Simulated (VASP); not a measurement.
# YSb with SCAN: from relaxation to properties

How well does SCAN reproduce what experiment finds for YSb? The cell is relaxed first, and properties follow on it. The steps: full relaxation (SCAN), second relaxation, single point with fields (SCAN), bands along the symmetry lines (SCAN), density of states (SCAN), bands along the symmetry lines (SCAN + SOC), volume scan with SCAN, fit for SCAN and electric field gradients (SCAN). The start is a cell from a database of measured crystal structures.

Method: SCAN; plane waves and PAW (Y_sv, Sb), in the first sound run; inputs show where later runs differ, in VASP 6.6.1.

Experimental background.

For YSb, rock salt (literature value), “Magnetoresistance and Shubnikov-de Hass oscillation in YSb” (2016, arxiv:1604.05912) quotes earlier work: lattice constant a (cubic lattice parameter a, earlier experiment) 6.163 Å [literature value cited from earlier experiment].

### 1. Starting point

Before any relaxation, the start is as follows. It takes space group Fm-3m (No. 225, cubic). The conventional cell has a = 6.165 Å, b = 6.165 Å, c = 6.165 Å, α = 90.00°, β = 90.00°, γ = 90.00°. Nearest to Y lie 6 Sb at 3.08 Å. Sb has 6 Y at 3.08 Å nearest. Farther neighbours are not listed.

### 2. Full relaxation (SCAN)

The start need not lie at this functional's minimum. ISIF = 3 frees volume, shape and positions, and EDIFFG sets the threshold on forces and stress at which the search stops. SCAN adds the kinetic-energy density; it is numerically more delicate than r2SCAN.

Contents of INCAR:

```
SYSTEM = YSb
PREC = Accurate
ENCUT = 400
EDIFF = 1E-06
NELM = 100
ISMEAR = 0
SIGMA = 0.05
LREAL = .FALSE.
ALGO = Normal
METAGGA = SCAN
LASPH = .TRUE.
NBANDS = 14
LORBIT = 11
LWAVE = .FALSE.
LCHARG = .FALSE.
KPAR = 2
IBRION = 2
NSW = 60
ISIF = 3
EDIFFG = -0.01
```

Contents of POSCAR:

```
YSb
1.0
    0.0000000000      3.0822500000      3.0822500000
    3.0822500000      0.0000000000      3.0822500000
    3.0822500000      3.0822500000      0.0000000000
Y Sb
1 1
Direct
    0.5000000000      0.5000000000      0.5000000000
    0.0000000000      0.0000000000      0.0000000000
```

Contents of KPOINTS:

```
Automatic mesh
0
Gamma
8 8 8
0 0 0
```

The projector-augmented-wave data sets are Y_sv and Sb (PBE family, release 64).

The run is started by

```bash
$ mpirun -np 2 vasp_std
```

The log of the run:

```text
[banner, memory and clock lines left out]
running    2 mpi-ranks, on    1 nodes
 distrk:  each k-point on    1 cores,    2 groups
 distr:  one band on    1 cores,    1 groups

 POSCAR found type information on POSCAR Y Sb
 POSCAR found :  2 types and       2 ions
|                                                                             |
|               ----> ADVICE to this user running VASP <----                  |
|                                                                             |
|     You enforced a specific xc type in the INCAR file but a different       |
|     [... a line on the potential file left out ...]
|     I HOPE YOU KNOW WHAT YOU ARE DOING!                                     |
|                                                                             |

 LDA part: xc-table for (None), standard interpolation
 POSCAR, INCAR and KPOINTS ok, starting setup
 FFT: planning ... GRIDC
 FFT: planning ... GRID_SOFT
 FFT: planning ... GRID
 WAVECAR not read
 entering main loop
       N       E                     dE             d eps       ncg     rms          rms(c)
DAV:   1    -0.944015903245E+01   -0.94402E+01   -0.63818E+03   812   0.843E+02
DAV:   2    -0.671737400500E+02   -0.57734E+02   -0.54342E+02  1058   0.194E+02
DAV:   3    -0.717159607798E+02   -0.45422E+01   -0.44547E+01  1470   0.375E+01
DAV:   4    -0.718238836051E+02   -0.10792E+00   -0.10784E+00   932   0.592E+00
DAV:   5    -0.718263892662E+02   -0.25057E-02   -0.25055E-02  1136   0.836E-01    0.267E+01
DAV:   6    -0.677603962498E+02    0.40660E+01   -0.25206E+00  1088   0.108E+01    0.184E+01
DAV:   7    -0.677193497347E+02    0.41047E-01   -0.90353E-01   956   0.725E+00    0.278E+00
DAV:   8    -0.676971484853E+02    0.22201E-01   -0.10598E-01   902   0.240E+00    0.128E+00
DAV:   9    -0.676993198440E+02   -0.21714E-02   -0.13061E-02  1072   0.828E-01    0.466E-01
DAV:  10    -0.676989515234E+02    0.36832E-03   -0.36675E-04  1088   0.125E-01    0.113E-01
DAV:  11    -0.676985238102E+02    0.42771E-03   -0.21732E-04  1196   0.132E-01    0.115E-02
DAV:  12    -0.676985003770E+02    0.23433E-04   -0.20344E-05   988   0.285E-02    0.151E-02
DAV:  13    -0.676983620143E+02    0.13836E-03   -0.46308E-06  1122   0.167E-02    0.975E-03
DAV:  14    -0.676983882149E+02   -0.26201E-04   -0.41466E-07   414   0.581E-03    0.264E-03
DAV:  15    -0.676983984168E+02   -0.10202E-04   -0.11725E-07   406   0.314E-03    0.328E-03
DAV:  16    -0.676984109127E+02   -0.12496E-04   -0.24391E-08   406   0.154E-03    0.522E-04
DAV:  17    -0.676984121247E+02   -0.12120E-05   -0.75296E-09   406   0.758E-04    0.198E-04
DAV:  18    -0.676984114211E+02    0.70363E-06   -0.24200E-09   406   0.410E-04
   1 F= -.67698411E+02 E0= -.67698079E+02  d E =-.676984E+02
 curvature:   0.00 expect dE= 0.000E+00 dE for cont linesearch  0.000E+00
 trial: gam= 0.00000 g(F)=  0.895E-61 g(S)=  0.516E-02 ort = 0.000E+00 (trialstep = 0.100E+01)
 search vector abs. value=  0.516E-02
 bond charge predicted
       N       E                     dE             d eps       ncg     rms          rms(c)
DAV:   1    -0.677212653190E+02   -0.22853E-01   -0.50820E-01   992   0.532E+00    0.102E+00
DAV:   2    -0.677088214541E+02    0.12444E-01   -0.67792E-02   990   0.207E+00    0.643E-01
DAV:   3    -0.677000524899E+02    0.87690E-02   -0.39681E-02  1394   0.125E+00    0.699E-01
DAV:   4    -0.677002108920E+02   -0.15840E-03   -0.34720E-03  1334   0.422E-01    0.329E-01
DAV:   5    -0.677002060830E+02    0.48090E-05   -0.29129E-03  1298   0.183E-01    0.587E-02
DAV:   6    -0.677004382473E+02   -0.23216E-03   -0.14635E-04  1010   0.923E-02    0.544E-02
DAV:   7    -0.677006193912E+02   -0.18114E-03   -0.81779E-06  1014   0.258E-02    0.293E-02
DAV:   8    -0.677007915295E+02   -0.17214E-03   -0.78606E-06  1252   0.222E-02    0.117E-02
DAV:   9    -0.677008973034E+02   -0.10577E-03   -0.95187E-07   598   0.783E-03    0.530E-03
DAV:  10    -0.677009387228E+02   -0.41419E-04   -0.29443E-07   406   0.499E-03    0.197E-03
DAV:  11    -0.677009639680E+02   -0.25245E-04   -0.85112E-08   406   0.255E-03    0.253E-04
DAV:  12    -0.677009669342E+02   -0.29663E-05   -0.24342E-08   406   0.114E-03    0.151E-04
DAV:  13    -0.677009674755E+02   -0.54130E-06   -0.78431E-09   406   0.578E-04
   2 F= -.67700967E+02 E0= -.67700589E+02  d E =-.255605E-02
[...]
3 F= -.67701121E+02 E0= -.67700760E+02  d E =-.270990E-02
 curvature:  -0.24 expect dE=-0.108E-03 dE for cont linesearch -0.108E-03
 ZBRENT: interpolating
 opt :   0.6185  next Energy=   -67.701260 (dE=-0.285E-02)
 bond charge predicted
       N       E                     dE             d eps       ncg     rms          rms(c)
DAV:   1    -0.677019896448E+02   -0.86806E-03   -0.16940E-02   992   0.966E-01    0.188E-01
DAV:   2    -0.677012692695E+02    0.72038E-03   -0.21767E-03   950   0.375E-01    0.115E-01
DAV:   3    -0.677010551252E+02    0.21414E-03   -0.13167E-03  1418   0.230E-01    0.127E-01
DAV:   4    -0.677010530115E+02    0.21137E-05   -0.11106E-04  1350   0.767E-02    0.604E-02
DAV:   5    -0.677011214436E+02   -0.68432E-04   -0.91036E-05  1270   0.315E-02    0.111E-02
DAV:   6    -0.677010699688E+02    0.51475E-04   -0.44496E-06  1022   0.160E-02    0.101E-02
DAV:   7    -0.677010377622E+02    0.32207E-04   -0.24039E-07   472   0.472E-03    0.544E-03
DAV:   8    -0.677010018138E+02    0.35948E-04   -0.38179E-07   544   0.570E-03    0.153E-03
DAV:   9    -0.677009968107E+02    0.50031E-05   -0.70992E-08   406   0.210E-03    0.140E-03
DAV:  10    -0.677009789791E+02    0.17832E-04   -0.53359E-08   406   0.214E-03    0.266E-04
DAV:  11    -0.677009778876E+02    0.10915E-05   -0.13228E-08   406   0.823E-04    0.127E-04
DAV:  12    -0.677009770589E+02    0.82871E-06   -0.46505E-09   406   0.442E-04
   4 F= -.67700977E+02 E0= -.67700627E+02  d E =-.256564E-02
 curvature:  -0.31 expect dE=-0.622E-07 dE for cont linesearch -0.622E-07
 trial: gam= 0.00000 g(F)=  0.812E-60 g(S)=  0.201E-06 ort =-0.322E-04 (trialstep = 0.924E+00)
 search vector abs. value=  0.201E-06
 reached required accuracy - stopping structural energy minimisation
```

Run time: 3.1 min. Hardware: 2 MPI ranks of AMD EPYC 7R43, shared host; peak memory 0.31 GiB.

The logs omit lines about the potential files and the build; timing stands in the text.

Parts of OUTCAR (step 2):

```text
ion  position               nearest neighbor table
   1  0.500  0.500  0.500-   2 3.08   2 3.08   2 3.08   2 3.08   2 3.08   2 3.08
   2  0.000  0.000  0.000-   1 3.08   1 3.08   1 3.08   1 3.08   1 3.08   1 3.08

  LATTYP: Found a face centered cubic cell.
 ALAT       =     6.1645000000

 Subroutine GETGRP returns: Found 48 space group operations
 (whereof 48 operations were pure point group operations)

The static configuration has the point symmetry O_h .

 Found     29 irreducible k-points:

   k-points           NKPTS =     29   k-points in BZ     NKDIM =     29   number of bands    NBANDS=     14

   dimension x,y,z NGX =    28 NGY =   28 NGZ =   28
   dimension x,y,z NGXF=    56 NGYF=   56 NGZF=   56

   ENCUT  =  400.0 eV  29.40 Ry    5.42 a.u.   7.11  7.11  7.11*2*pi/ulx,y,z

   NELECT =      16.0000    total number of electrons

 k-points in reciprocal lattice and weights: Automatic mesh
   0.00000000  0.00000000  0.00000000       0.002
   0.12500000  0.00000000  0.00000000       0.016
   0.25000000  0.00000000  0.00000000       0.016
   0.37500000  0.00000000  0.00000000       0.016
   0.50000000  0.00000000  0.00000000       0.008
   0.12500000  0.12500000  0.00000000       0.012
   0.25000000  0.12500000  0.00000000       0.047
   0.37500000  0.12500000  0.00000000       0.047
   0.50000000  0.12500000  0.00000000       0.047
[...]
-0.37500000  0.50000000  0.12500000       0.023
  -0.25000000  0.50000000  0.25000000       0.012

 average (electrostatic) potential at core
       1 -40.3160       2 -91.4831

 E-fermi :   5.0552

 k-point     1 :       0.0000    0.0000    0.0000
  band No.  band energies     occupation
      1     -39.4671      2.00000
      2     -18.6845      2.00000
      3     -18.6845      2.00000
      4     -18.6845      2.00000
      5      -5.1711      2.00000
      6       5.7898      0.00000
      7       5.7899      0.00000
      8       5.7899      0.00000
      9       6.3987      0.00000
     10       6.3987      0.00000
    ...

 k-point     2 :       0.1250    0.0000    0.0000
  band No.  band energies     occupation
    ...
      4     -18.6851      2.00000
      5      -5.0035      2.00000
      6       4.4337      2.00000
      7       4.9149      1.99993
      8       4.9150      1.99993
      9       6.6505      0.00000
     10       6.6505      0.00000
     11       6.8813      0.00000
     12       7.9950      0.00000
     13       7.9951      0.00000
    ...

 k-point     3 :       0.2500    0.0000    0.0000
  band No.  band energies     occupation
    ...
      4     -18.6866      2.00000
      5      -4.5464      2.00000
      6       2.7021      2.00000
      7       3.9932      2.00000
      8       3.9933      2.00000
      9       7.1713      0.00000
     10       7.1714      0.00000
     11       7.1819      0.00000
     12       9.6462      0.00000
     13       9.6463      0.00000
    ...

  Total       -0.0016671     -0.0016671     -0.0016671      0.0000000      0.0000000      0.0000000
  in kB       -0.0450668     -0.0450668     -0.0450668      0.0000000      0.0000000      0.0000000
  external PRESSURE =      -0.0450668 kB  Pullay stress =       0.0000000 kB

  energy-cutoff  :      400.00
  volume of cell :       59.27
      direct lattice vectors                 reciprocal lattice vectors
    -0.000000000  3.094533615  3.094533615    -0.161575236  0.161575236  0.161575236
     3.094533615 -0.000000000  3.094533615     0.161575236 -0.161575236  0.161575236
     3.094533615  3.094533615  0.000000000     0.161575236  0.161575236 -0.161575236

 POSITION                                       TOTAL-FORCE (eV/Angst)
 -----------------------------------------------------------------------------------
      3.09453      3.09453      3.09453        -0.000000     -0.000000      0.000000
      0.00000      0.00000      0.00000         0.000000      0.000000     -0.000000
 -----------------------------------------------------------------------------------
    total drift:                                0.000000      0.000000      0.000000

  FREE ENERGIE OF THE ION-ELECTRON SYSTEM (eV)
  ---------------------------------------------------
  free  energy   TOTEN  =       -67.7009770589 eV

  energy  without entropy=      -67.7002774713  energy(sigma->0) =      -67.70062727

 reached required accuracy - stopping structural energy minimisation

 total charge
# of ion       s       p       d       f       tot
--------------------------------------------------
    1        2.162   6.316   0.893   0.028   9.399
    2        1.098   1.471   0.012   0.000   2.581
--------------------------------------------------
tot          3.260   7.787   0.905   0.028  11.980

[... 3 further parts left out ...]
```

CONTCAR:

```
YSb
   1.00000000000000
    -0.0000000000000000    3.0945336154147185    3.0945336154147185
     3.0945336154147185   -0.0000000000000000    3.0945336154147185
     3.0945336154147185    3.0945336154147185    0.0000000000000000
  Y               Sb
     1     1
Direct
     0.5000000000000000    0.5000000000000000    0.5000000000000000
     0.0000000000000000    0.0000000000000000    0.0000000000000000
```

The k-mesh is coarse for a metal. The PAW data sets were made with PBE, which is usual practice but a small mismatch for other functionals. The run keeps the 48 symmetry operations of its start, so it cannot find a distortion of lower symmetry.

The steps of the relaxation:

```
step  energy less that of the first step (eV)  largest force (eV/Å)  pressure (GPa)  volume (Å³)
   1                                   0.0000                0.0000            0.73        58.56
   2                                  -0.0026                0.0000           -0.43        59.70
   3                                  -0.0027                0.0000           -0.21        59.48
   4                                  -0.0026                0.0000            0.00        59.27
```

```
conventional cell, symmetrised  before  after  change
                         a (Å)   6.165  6.189  +0.4 %
                         b (Å)   6.165  6.189  +0.4 %
                         c (Å)   6.165  6.189  +0.4 %
              volume (Å³/atom)   29.28  29.63  +1.2 %
```

The relaxed structure:

```xyz
2
Lattice="0.0000 3.0945 3.0945 3.0945 0.0000 3.0945 3.0945 3.0945 0.0000" Properties=species:S:1:pos:R:3 pbc="T T T"
Y     3.0945    3.0945    3.0945
Sb    0.0000    0.0000    0.0000
```

This step gave:

```yaml
electrons: 16
bands: 14
irreducible_k_points: 29
symmetry_operations: 48
free_energy_toten: -67.7010 eV
energy_at_zero_smearing: -67.7006 eV
fermi_energy: 5.055 eV
pressure: -0.004507 GPa
metallic: yes
scf_cycles_over_all_ionic_steps: 56
```

It ends with forces that vanish by symmetry and a pressure of 0.00 GPa. The volume lies +1.2 % from that of the database's start.

### 3. Second relaxation

The basis stayed that of the start cell while the cell moved. A rerun from the cell reached resets it; the error of the finite cutoff stays.

INCAR is that of step 2.

Contents of POSCAR:

```
YSb
1.0
    0.0000000000      3.0945336154      3.0945336154
    3.0945336154      0.0000000000      3.0945336154
    3.0945336154      3.0945336154      0.0000000000
Y Sb
1 1
Direct
    0.5000000000      0.5000000000      0.5000000000
    0.0000000000      0.0000000000      0.0000000000
```

KPOINTS is that of step 2.

The run is started by

```bash
$ mpirun -np 2 vasp_std
```

The log of the run:

```text
[banner, memory and clock lines left out]
running    2 mpi-ranks, on    1 nodes
 distrk:  each k-point on    1 cores,    2 groups
 distr:  one band on    1 cores,    1 groups

 POSCAR found type information on POSCAR Y Sb
 POSCAR found :  2 types and       2 ions
 [... a notice as in an earlier step ...]

 LDA part: xc-table for (None), standard interpolation
 POSCAR, INCAR and KPOINTS ok, starting setup
 FFT: planning ... GRIDC
 FFT: planning ... GRID_SOFT
 FFT: planning ... GRID
 WAVECAR not read
 entering main loop
       N       E                     dE             d eps       ncg     rms          rms(c)
DAV:   1    -0.850942954019E+01   -0.85094E+01   -0.63293E+03   812   0.840E+02
DAV:   2    -0.669502349539E+02   -0.58441E+02   -0.55298E+02  1074   0.198E+02
DAV:   3    -0.717218766759E+02   -0.47716E+01   -0.46836E+01  1474   0.379E+01
DAV:   4    -0.718346890296E+02   -0.11281E+00   -0.11274E+00   896   0.604E+00
DAV:   5    -0.718376852863E+02   -0.29963E-02   -0.29961E-02  1138   0.817E-01    0.261E+01
DAV:   6    -0.677621931184E+02    0.40755E+01   -0.25277E+00  1088   0.108E+01    0.182E+01
DAV:   7    -0.677250021362E+02    0.37191E-01   -0.93131E-01   956   0.733E+00    0.274E+00
DAV:   8    -0.676998167704E+02    0.25185E-01   -0.11403E-01   896   0.244E+00    0.129E+00
DAV:   9    -0.677021902229E+02   -0.23735E-02   -0.13098E-02  1084   0.836E-01    0.430E-01
DAV:  10    -0.677018550869E+02    0.33514E-03   -0.40646E-04  1110   0.120E-01    0.103E-01
DAV:  11    -0.677014274931E+02    0.42759E-03   -0.22562E-04  1292   0.130E-01    0.191E-02
DAV:  12    -0.677014043797E+02    0.23113E-04   -0.17187E-05  1036   0.268E-02    0.144E-02
DAV:  13    -0.677012720887E+02    0.13229E-03   -0.45314E-06  1166   0.157E-02    0.118E-02
DAV:  14    -0.677013074612E+02   -0.35372E-04   -0.34121E-07   418   0.550E-03    0.164E-03
DAV:  15    -0.677013190625E+02   -0.11601E-04   -0.13533E-07   406   0.338E-03    0.129E-03
DAV:  16    -0.677013206384E+02   -0.15759E-05   -0.22178E-08   406   0.129E-03    0.730E-04
DAV:  17    -0.677013219390E+02   -0.13006E-05   -0.93272E-09   406   0.753E-04    0.131E-03
DAV:  18    -0.677013193325E+02    0.26065E-05   -0.29861E-09   406   0.423E-04    0.127E-04
DAV:  19    -0.677013189156E+02    0.41689E-06   -0.11717E-09   406   0.229E-04
   1 F= -.67701319E+02 E0= -.67700969E+02  d E =-.677013E+02
 curvature:   0.00 expect dE= 0.000E+00 dE for cont linesearch  0.000E+00
 trial: gam= 0.00000 g(F)=  0.173E-60 g(S)=  0.124E-04 ort = 0.000E+00 (trialstep = 0.100E+01)
 search vector abs. value=  0.124E-04
 reached required accuracy - stopping structural energy minimisation
```

It took 74 s on 2 MPI ranks; peak memory 0.3 GiB.

OUTCAR, selected parts (step 3):

```text
  LATTYP: Found a face centered cubic cell.
 ALAT       =     6.1890672308

The static configuration has the point symmetry O_h .

 Found     29 irreducible k-points:

   dimension x,y,z NGX =    30 NGY =   30 NGZ =   30
   dimension x,y,z NGXF=    60 NGYF=   60 NGZF=   60

   ENCUT  =  400.0 eV  29.40 Ry    5.42 a.u.   7.14  7.14  7.14*2*pi/ulx,y,z

   NELECT =      16.0000    total number of electrons

 E-fermi :   5.0551

 k-point     1 :       0.0000    0.0000    0.0000
  band No.  band energies     occupation
      1     -39.4693      2.00000
      2     -18.6868      2.00000
      3     -18.6868      2.00000
      4     -18.6867      2.00000
      5      -5.1702      2.00000
      6       5.7899      0.00000
      7       5.7899      0.00000
      8       5.7900      0.00000
      9       6.3979      0.00000
     10       6.3980      0.00000
    ...

 k-point     2 :       0.1250    0.0000    0.0000
  band No.  band energies     occupation
    ...
      4     -18.6873      2.00000
      5      -5.0027      2.00000
      6       4.4340      2.00000
      7       4.9156      1.99992
      8       4.9156      1.99992
      9       6.6500      0.00000
     10       6.6500      0.00000
     11       6.8810      0.00000
     12       7.9969      0.00000
     13       7.9969      0.00000
    ...

  Total       -0.0130825     -0.0130825     -0.0130825      0.0000000      0.0000000      0.0000000
  in kB       -0.3536588     -0.3536588     -0.3536588      0.0000000      0.0000000      0.0000000
  external PRESSURE =      -0.3536588 kB  Pullay stress =       0.0000000 kB

  energy-cutoff  :      400.00
  volume of cell :       59.27
      direct lattice vectors                 reciprocal lattice vectors
     0.000000000  3.094533615  3.094533615    -0.161575236  0.161575236  0.161575236
     3.094533615  0.000000000  3.094533615     0.161575236 -0.161575236  0.161575236
     3.094533615  3.094533615  0.000000000     0.161575236  0.161575236 -0.161575236

 POSITION                                       TOTAL-FORCE (eV/Angst)
 -----------------------------------------------------------------------------------
      3.09453      3.09453      3.09453        -0.000000     -0.000000     -0.000000
      0.00000      0.00000      0.00000         0.000000      0.000000      0.000000
 -----------------------------------------------------------------------------------
    total drift:                                0.000000     -0.000000      0.000000

  FREE ENERGIE OF THE ION-ELECTRON SYSTEM (eV)
  ---------------------------------------------------
  free  energy   TOTEN  =       -67.7013189156 eV

  energy  without entropy=      -67.7006195106  energy(sigma->0) =      -67.70096921

 total charge
# of ion       s       p       d       f       tot
--------------------------------------------------
    1        2.161   6.316   0.893   0.028   9.399
    2        1.098   1.471   0.012   0.000   2.582
--------------------------------------------------
tot          3.260   7.788   0.905   0.028  11.980

[... 4 parts as in an earlier step ...]

[... 6 further parts left out ...]
```

Little changed from the start: no atom moved by 0.005 Å and no cell edge by 0.1 %.

Numbers from this step:

- free energy (TOTEN): -67.7013 eV
- energy at zero smearing: -67.7010 eV
- pressure: -0.03537 GPa
- SCF cycles over all ionic steps: 19

It ends with forces that vanish by symmetry and a pressure of -0.04 GPa. The volume moved by under 0.01 %: the run met its threshold at the first step.

(Part 1 of 5 ends here.)

[Lines on the potential files, build, host, timing and source positions are cut from VASP's logs without a mark.]

[Logs are printed without paths, hosts, clocks, repeated set-up lines and the standing remarks that a program may print on its own settings, such as how far it seeks lower states.]

[Hosts, paths, dates, database ids (printed as entryN), source tags and the programs' standing remarks are cut or masked in the printed files.]

[A measured line is paired with the nearest computed mode of its activity, which favours agreement.]

[In band tables of VASP the shares of atoms and orbitals are scaled to a sum of 1 inside the atoms' spheres.]
